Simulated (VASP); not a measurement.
# SrV3O7 (SrV3O7 (Pmmn)) (Pmmn) in VASP: single point with PBEsol

Aim: the single point of SrV3O7 (SrV3O7 (Pmmn)) with PBEsol.

Program: VASP 6.6.1. These are calculated values, not measurements. Logs are shortened: lines on timing, memory, paths and dates and some standing lists are left out, and cuts for length are marked.

### Step 1. The cell of the first run

The structure is orthorhombic, space group Pmmn (No. 59). Conventional cell: a = 5.244 Å, b = 10.386 Å, c = 5.427 Å, α = 90.00°, β = 90.00°, γ = 90.00°. Within 3.2 Å of Sr (site symmetry mm2) lie 8 O at 2.42 to 2.97 Å. V (site symmetry mm2) has 5 O at 1.63 to 1.96 Å within 2.2 Å. V (site symmetry m) has 5 O at 1.62 to 1.95 Å within 2.2 Å. Within 2.2 Å of O (site symmetry mm2) lie 1 V at 1.63 Å. O (site symmetry m) has 1 V at 1.62 Å within 2.2 Å. Within 2.6 Å of O (site symmetry 1) lie 3 V at 1.94 to 1.96 Å and 2 O at 2.47 to 2.53 Å and 1 Sr at 2.58 Å.

### Step 2. Single point, PBEsol, collinear spin, ferromagnetic start

File INCAR:

```
  PREC = Accurate
  ENCUT = 520
  EDIFF = 1E-7
  ISMEAR = -1
  SIGMA = 0.01
  LREAL = Auto
  LASPH = T
  NELM = 150
  ALGO = Normal
  ISIF = 2
  LWAVE = F
  LCHARG = F
  ISPIN = 2
  MAGMOM = 0 0 1 1 1 1 1 1 0 0 0 0 0 0 0 0 0 0 0 0 0 0
  LORBIT = 11
  LMAXMIX = 4
  GGA = PS
  NBANDS = 112
  KPAR = 4
```

File KPOINTS:

```
regular mesh
0
Gamma
  5 3 5
```

File POSCAR:

```
SrV3O7
1.0
    5.2444510086      0.0000000000      0.0000000000
    0.0000000000     10.3856101231      0.0000000000
    0.0000000000      0.0000000000      5.4270953359
Sr V O
2 6 14
Direct
    0.0000000000      0.0000000000      0.3543402684
    0.5000000000      0.5000000000      0.6456597316
    0.5000000000      0.0000000000      0.9105394285
    0.5000000000      0.2682178492      0.1213745297
    0.5000000000      0.7317821508      0.1213745297
    0.0000000000      0.5000000000      0.0894605715
    0.0000000000      0.2317821508      0.8786254703
    0.0000000000      0.7682178492      0.8786254703
    0.5000000000      0.0000000000      0.6110818286
    0.0000000000      0.5000000000      0.3889181714
    0.0000000000      0.1984141027      0.5873763401
    0.5000000000      0.3015858973      0.4126236599
    0.5000000000      0.6984141027      0.4126236599
    0.0000000000      0.8015858973      0.5873763401
    0.7355219330      0.1302091689      0.0400713002
    0.2355219330      0.3697908311      0.9599286998
    0.7644780670      0.6302091689      0.9599286998
    0.2644780670      0.8697908311      0.0400713002
    0.7644780670      0.3697908311      0.9599286998
    0.2644780670      0.1302091689      0.0400713002
    0.7355219330      0.8697908311      0.0400713002
    0.2355219330      0.6302091689      0.9599286998
```

Potentials or basis: VASP PAW PBE potentials, release 64 (Sr_sv, V_sv, O).

Launch:

```
cat potpaw_PBE.64/Sr_sv/POTCAR potpaw_PBE.64/V_sv/POTCAR potpaw_PBE.64/O/POTCAR > POTCAR
mpirun -np 4 vasp_std > vasp.out
```

OUTCAR:

```text
PREC = Accurate
   ENCUT = 520
   EDIFF = 1E-7
   ISMEAR = -1
   LREAL = Auto
   LASPH = T
   NELM = 150
   ISIF = 2
   ISPIN = 2
   LORBIT = 11
   GGA = PS

 ion  position               nearest neighbor table
   1  0.000  0.000  0.354-  11 2.42  14 2.42  15 2.58  18 2.58  20 2.58  21 2.58   9 2.97   9 2.97
                             7 3.53   8 3.53   3 3.56   3 3.56   7 3.73   8 3.73   3 4.00   3 4.00
   2  0.500  0.500  0.646-  12 2.42  13 2.42  16 2.58  17 2.58  19 2.58  22 2.58  10 2.97  10 2.97
                             4 3.53   5 3.53   6 3.56   6 3.56   4 3.73   5 3.73   6 4.00   6 4.00
   3  0.500  0.000  0.911-   9 1.63  15 1.96  18 1.96  20 1.96  21 1.96   1 3.56   1 3.56   1 4.00
                             1 4.00
   4  0.500  0.268  0.121-  12 1.62  15 1.94  20 1.94  19 1.95  16 1.95   2 3.53   2 3.73
   5  0.500  0.732  0.121-  13 1.62  18 1.94  21 1.94  17 1.95  22 1.95   2 3.53   2 3.73
   6  0.000  0.500  0.089-  10 1.63  16 1.96  17 1.96  19 1.96  22 1.96   2 3.56   2 3.56   2 4.00
                             2 4.00
   7  0.000  0.232  0.879-  11 1.62  16 1.94  19 1.94  15 1.95  20 1.95   1 3.53   1 3.73
   8  0.000  0.768  0.879-  14 1.62  17 1.94  22 1.94  21 1.95  18 1.95   1 3.53   1 3.73
   9  0.500  0.000  0.611-   3 1.63   1 2.97   1 2.97
  10  0.000  0.500  0.389-   6 1.63   2 2.97   2 2.97
  11  0.000  0.198  0.587-   7 1.62   1 2.42
  12  0.500  0.302  0.413-   4 1.62   2 2.42
  13  0.500  0.698  0.413-   5 1.62   2 2.42
  14  0.000  0.802  0.587-   8 1.62   1 2.42
  15  0.736  0.130  0.040-   4 1.94   7 1.95   3 1.96   1 2.58
  16  0.236  0.370  0.960-   7 1.94   4 1.95   6 1.96   2 2.58
  17  0.764  0.630  0.960-   8 1.94   5 1.95   6 1.96   2 2.58
  18  0.264  0.870  0.040-   5 1.94   8 1.95   3 1.96   1 2.58
  19  0.764  0.370  0.960-   7 1.94   4 1.95   6 1.96   2 2.58
  20  0.264  0.130  0.040-   4 1.94   7 1.95   3 1.96   1 2.58
  21  0.736  0.870  0.040-   5 1.94   8 1.95   3 1.96   1 2.58
  22  0.236  0.630  0.960-   8 1.94   5 1.95   6 1.96   2 2.58

  LATTYP: Found a simple orthorhombic cell.
 ALAT       =     5.2444510086
 B/A-ratio  =     1.0348262053
 C/A-ratio  =     1.9803045364

  Lattice vectors:

 A1 = (  -5.2444510086,   0.0000000000,   0.0000000000)
 A2 = (   0.0000000000,   0.0000000000,   5.4270953359)
 A3 = (   0.0000000000,  10.3856101231,   0.0000000000)

Analysis of symmetry for initial positions (statically):
=====================================================================
 Subroutine PRICEL returns:
 Original cell was already a primitive cell.

 Routine SETGRP: Setting up the symmetry group for a
 simple orthorhombic supercell.

 Subroutine GETGRP returns: Found  8 space group operations
 (whereof  4 operations were pure point group operations)
 out of a pool of  8 trial point group operations.

The static configuration has the point symmetry C_2v.
[... 210 lines left out ...]

 E-fermi :   4.8153     XC(G=0): -10.2735

 val. band max:        4.4715762519   @ k =   0.2000   0.0000   0.0000
 cond. band min:       5.0781324410   @ k =   0.0000   0.0000   0.0000
 fundamental gap:      0.6065561891
 Fermi energy:         4.8152695002

 spin component 1

 k-point     1 :       0.0000    0.0000    0.0000
  band No.  band energies     occupation
      1     -61.3620      1.00000
      2     -61.3618      1.00000
      3     -61.1653      1.00000
      4     -61.1650      1.00000
      5     -61.1431      1.00000
      6     -61.1429      1.00000
[... 1897 lines left out ...]
    102       5.9704      0.00000
    103       6.1650      0.00000
 Fermi energy:         4.8152695002

 spin component 2

 k-point     1 :       0.0000    0.0000    0.0000
  band No.  band energies     occupation
      1     -60.3797      1.00000
      2     -60.3795      1.00000
      3     -60.1860      1.00000
      4     -60.1857      1.00000
      5     -60.1632      1.00000
      6     -60.1631      1.00000
[... 1897 lines left out ...]
    102       6.5652      0.00000
    103       6.6789      0.00000
 [bands above 103 left out]

------------------------ aborting loop because EDIFF is reached ----------------------------------------

  FORCE on cell =-STRESS in cart. coord.  units (eV):
  Direction    XX          YY          ZZ          XY          YZ          ZX
  --------------------------------------------------------------------------------------
  -------------------------------------------------------------------------------------
  Total        0.7449139      1.1553707      3.6144026      0.0000000      0.0000000      0.0000000
  in kB        4.0375428      6.2622793     19.5905940      0.0000000      0.0000000      0.0000000
  external PRESSURE =       9.9634720 kB  Pullay stress =       0.0000000 kB

 VOLUME and BASIS-vectors are now :
 -----------------------------------------------------------------------------
  energy-cutoff  :      520.00
  volume of cell :      295.60
      direct lattice vectors                 reciprocal lattice vectors
     5.244451009  0.000000000  0.000000000     0.190677727  0.000000000  0.000000000
     0.000000000 10.385610123  0.000000000     0.000000000  0.096287073  0.000000000
     0.000000000  0.000000000  5.427095336     0.000000000  0.000000000  0.184260629

 POSITION                                       TOTAL-FORCE (eV/Angst)
 -----------------------------------------------------------------------------------
      0.00000      0.00000      1.92304        -0.000000     -0.000000      0.002564
      2.62223      5.19281      3.50406        -0.000000     -0.000000     -0.002564
      2.62223      0.00000      4.94158        -0.000000     -0.000000      0.315752
      2.62223      2.78561      0.65871        -0.000000     -0.060279     -0.286776
      2.62223      7.60000      0.65871        -0.000000      0.060279     -0.286776
      0.00000      5.19281      0.48551        -0.000000     -0.000000     -0.315752
[... 14 lines left out ...]
      3.85741      9.03331      0.21747         0.007707      0.024381      0.001597
      1.23518      6.54511      5.20962         0.007707     -0.024381     -0.001597
 -----------------------------------------------------------------------------------
    total drift:                               -0.000000     -0.000000      0.000000

  FREE ENERGIE OF THE ION-ELECTRON SYSTEM (eV)
  ---------------------------------------------------
  free  energy   TOTEN  =      -190.5462344064 eV

  energy  without entropy=     -190.5462344064  energy(sigma->0) =     -190.54623441

 total charge

# of ion       s       p       d       tot
------------------------------------------
    1        1.999   5.769   0.202   7.971
    2        1.999   5.769   0.202   7.971
    3        2.310   6.333   3.199  11.842
    4        2.320   6.349   3.243  11.912
    5        2.320   6.349   3.243  11.912
    6        2.310   6.333   3.199  11.842
[... 14 lines left out ...]
   21        1.556   3.493   0.000   5.048
   22        1.556   3.493   0.000   5.048
--------------------------------------------------
tot         39.900  97.945  19.774 157.619

 magnetization (x)

# of ion       s       p       d       tot
------------------------------------------
    1        0.001  -0.000   0.003   0.003
    2        0.001  -0.000   0.003   0.003
    3        0.011   0.008   0.963   0.982
    4        0.015   0.007   0.960   0.982
    5        0.015   0.007   0.960   0.982
    6        0.011   0.008   0.963   0.982
[... 14 lines left out ...]
   21       -0.001   0.007   0.000   0.006
   22       -0.001   0.007   0.000   0.006
--------------------------------------------------
tot          0.066  -0.238   5.772   5.600
```

stdout:

```text
POSCAR found type information on POSCAR SrV O
 POSCAR found :  3 types and      22 ions
 scaLAPACK will be used
 -----------------------------------------------------------------------------
|                                                                             |
|                                                                             |
|     You enforced a specific xc type in the INCAR file but a different       |
|     I HOPE YOU KNOW WHAT YOU ARE DOING!                                     |
|                                                                             |
 -----------------------------------------------------------------------------

 LDA part: xc-table for (Slater+PW92), standard interpolation
 POSCAR, INCAR and KPOINTS ok, starting setup
 FFT: planning ... GRIDC
 FFT: planning ... GRID_SOFT
 FFT: planning ... GRID
 WAVECAR not read
 entering main loop
```

Run time: 7.1 min. Hardware: 4 MPI ranks of Intel Xeon 6975P-C (Granite Rapids), shared host; peak memory 0.93 GiB.

What came out:

| Item | Value |
| --- | --- |
| Free energy | -190.5462 eV |
| Pressure | 1.0 GPa |
| Largest force | 0.337 eV/Å |
| Band gap on the k mesh | 0.61 eV, indirect (least direct gap 0.61 eV) |
| Net moment | 6.00 μB per cell |
| Site moments | Sr +0.00; V +0.98; O -0.06, +0.01 μB |
| Valence electrons inside the program's atomic spheres | Sr 7.97; V 11.84, 11.91; O 4.97, 5.00, 5.05 |

Forces in eV/Å, atoms in the order of the input:
```
Sr   0.000  0.000  0.003
Sr   0.000  0.000 -0.003
V    0.000  0.000  0.316
V    0.000 -0.060 -0.287
V    0.000  0.060 -0.287
V    0.000  0.000 -0.316
V    0.000  0.060  0.287
V    0.000 -0.060  0.287
O    0.000  0.000 -0.337
O    0.000  0.000  0.337
O    0.000 -0.044 -0.310
O    0.000  0.044  0.310
O    0.000 -0.044  0.310
O    0.000  0.044 -0.310
O    0.008 -0.024  0.002
O    0.008  0.024 -0.002
O   -0.008 -0.024 -0.002
O   -0.008  0.024  0.002
O   -0.008  0.024 -0.002
O   -0.008 -0.024  0.002
O    0.008  0.024  0.002
O    0.008 -0.024 -0.002
```

Stress tensor (GPa, compression positive):
```
0.40 0.00 0.00
0.00 0.63 0.00
0.00 0.00 1.96
```

Levels at points of the mesh, in eV from the valence-band top:
Spin up:
| k point | band 90 | band 91 | band 92 | band 93 | band 94 | band 95 | band 96 | band 97 | band 98 | band 99 |
| --- | --- | --- | --- | --- | --- | --- | --- | --- | --- | --- |
| (0.00, 0.00, 0.00) | -0.53 | -0.43 | -0.22 | -0.08 | -0.01 | 0.72 | 0.88 | 0.99 | 1.03 | 1.04 |
Spin down:
```
           k point  band 85  band 86  band 87  band 88  band 89  band 90  band 91  band 92
(0.00, 0.00, 0.00)    -3.53    -3.28    -3.22    -3.07     0.61     1.05     1.07     1.11
```

Caveat: the PAW data sets were made with another functional, which shifts forces and pressure a little. A k mesh can miss the band edges.
